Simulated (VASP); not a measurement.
# K: convergence, energy along a vibration (SMASS = -2)

K, Im-3m (no. 229), atoms displaced along the mode, 2 atoms in the cell. LDA, energy along a line of displacements; PAW potentials K_pv (LDA set). VASP 6.6.1.

Wanted: harmonic frequency within 1 %.

Space group without the displacement: Im-3m (no. 229); Mode: mode at H.

POSCAR:
```
K
1.0
    5.3951170334      0.0000000000      0.0000000000
    0.0000000000      5.3951170334      0.0000000000
    0.0000000000      0.0000000000      5.3951170334
K
2
Direct
   -0.0074141116      0.0000000000      0.0000000000
    0.5074141116      0.5000000000      0.5000000000

    0.0100000000   0.0000000000   0.0000000000
   -0.0100000000   0.0000000000   0.0000000000
```

The series start from k mesh: 5 × 5 × 5; Cutoff (eV): 260; Step along the mode (Å): 0.02; Precision and projection: Accurate, reciprocal space. Each series keeps the choices made before it, and each single choice may use up half of a tolerance.

## k mesh

| k mesh | Harmonic frequency (THz) | Time (s) |
|---|---|---|
| 2 × 2 × 2 | 1.85 | 6.4 |
| 3 × 3 × 3 | 1.771 | 9.1 |
| 4 × 4 × 4 | 1.72 | 16 |
| 5 × 5 × 5 | 1.75 | 28 |
| 6 × 6 × 6 | 1.726 | 42 |
| 7 × 7 × 7 (reference) | 1.778 | 63 |

Chosen: 7 × 7 × 7; the next looser run already misses, so convergence isn't shown beyond this value.

## Cutoff (eV)

| Cutoff (eV) | Harmonic frequency (THz) | Time (s) |
|---|---|---|
| 140 | 1.704 | 27 |
| 170 | 1.706 | 28 |
| 200 | 1.778 | 55 |
| 230 | 1.778 | 57 |
| 260 | 1.778 | 63 |
| 300 (reference) | 1.796 | 80 |

Chosen: 300; the next looser run already misses, so convergence isn't shown beyond this value.

## Step along the mode (Å)

| Step along the mode (Å) | Harmonic frequency (THz) | Time (s) |
|---|---|---|
| 0.08 | 1.817 | 139 |
| 0.04 | 1.808 | 136 |
| 0.02 | 1.796 | 80 |
| 0.01 (reference) | 1.797 | 91 |

Chosen: 0.02, the loosest value from which every tighter one stays within half of the tolerance.

## Precision and projection

| Precision and projection | Harmonic frequency (THz) | Time (s) |
|---|---|---|
| Accurate, reciprocal space | 1.796 | 80 |
| Normal, reciprocal space | 1.706 | 41 |
| Normal, Auto | 1.373 | 45 |

Chosen: Accurate, reciprocal space; no other choice that stays within half of the tolerance saves 30 % of the time.

## All choices together

| Input | Harmonic frequency (THz) | Time (s) |
|---|---|---|
| defaults on a coarse mesh (naive) | 1.322 | 1.3 |
| chosen settings | 1.796 | 80 |
| reference settings throughout | 1.797 | 91 |

The chosen settings stay within the tolerance of the reference run, but the reference itself isn't shown to be converged in: k mesh, Cutoff (eV).

## The input

INCAR:
```
ALGO = Normal
EDIFF = 1E-7
ENCUT = 300
GGA = CA
IBRION = 0
ISMEAR = 1
ISYM = 0
IWAVPR = 11
KPAR = 2
LASPH = T
LCHARG = F
LREAL = F
LWAVE = F
NELMIN = 4
NSW = 9
POTIM = 1
PREC = Accurate
SIGMA = 0.15
SMASS = -2
```

KPOINTS:
```
Automatic mesh
0
Gamma
  7 7 7
  0 0 0
```

Commands:
```
cat potpaw_LDA.64/K_pv/POTCAR > POTCAR
mpirun -np 2 vasp_std > vasp.out
```

The chosen input took VASP 6.6.1 80 s on 2 cores (Intel Xeon Platinum 8488C (Sapphire Rapids)), a shared host.
